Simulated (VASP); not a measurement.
LiNdS2, 8 atoms in the cell. It takes space group P4/mmm (No. 123, tetragonal). Conventional cell: a = 4.052 Å, b = 4.052 Å, c = 5.508 Å, α = 90.00°, β = 90.00°, γ = 90.00°. Li (site symmetry 4/mmm) is surrounded by 6 S at 2.75 to 2.87 Å. Nd (site symmetry 4/mmm) has 6 S at 2.75 to 2.87 Å as nearest neighbours. S (site symmetry 4/mmm) has 2 Li at 2.75 Å and 4 Nd at 2.87 Å as nearest neighbours. S (site symmetry 4/mmm) is surrounded by 2 Nd at 2.75 Å and 4 Li at 2.87 Å. The cell comes from a database or a generator and needn't be the stable form of this composition.

- Program: VASP 6.6.1
- Task: single point
- Functional: PBE
- Potentials or basis: VASP PAW PBE potentials, release 64 (Li_sv, Nd, S)
- Cutoff: 520 eV
- k mesh: 4 × 4 × 4
- Occupations: gaussian, width 0.05 eV
- Spin: collinear spin, antiferromagnetic start
- Starting moments: [0.0, 0.0, 3.0, -3.0, 0.0, 0.0, 0.0, 0.0] μB
- Hubbard terms: Nd f U = 4 eV
- Supercell matrix: [1, 1, 0, -1, 1, 0, 0, 0, 1]
- Further INCAR settings: ALGO = Normal; EDIFF = 1e-06

Potentials or basis: VASP PAW PBE potentials, release 64 (Li_sv, Nd, S).

The run is started by

```console
$ cat potpaw_PBE.64/Li_sv/POTCAR potpaw_PBE.64/Nd/POTCAR potpaw_PBE.64/S/POTCAR > POTCAR
$ mpirun -np 1 vasp_std > vasp.out
```

Hardware: 1 thread of Intel(R) Xeon(R) Platinum 8488C (Sapphire Rapids), on a shared host.

Q: Estimate the wall time of this run.

A: Wall time 9.5 min on 1 thread of Intel(R) Xeon(R) Platinum 8488C (Sapphire Rapids), with other jobs on the host, peak memory 0.48 GiB. Counts: scf iterations 37, k points 18.
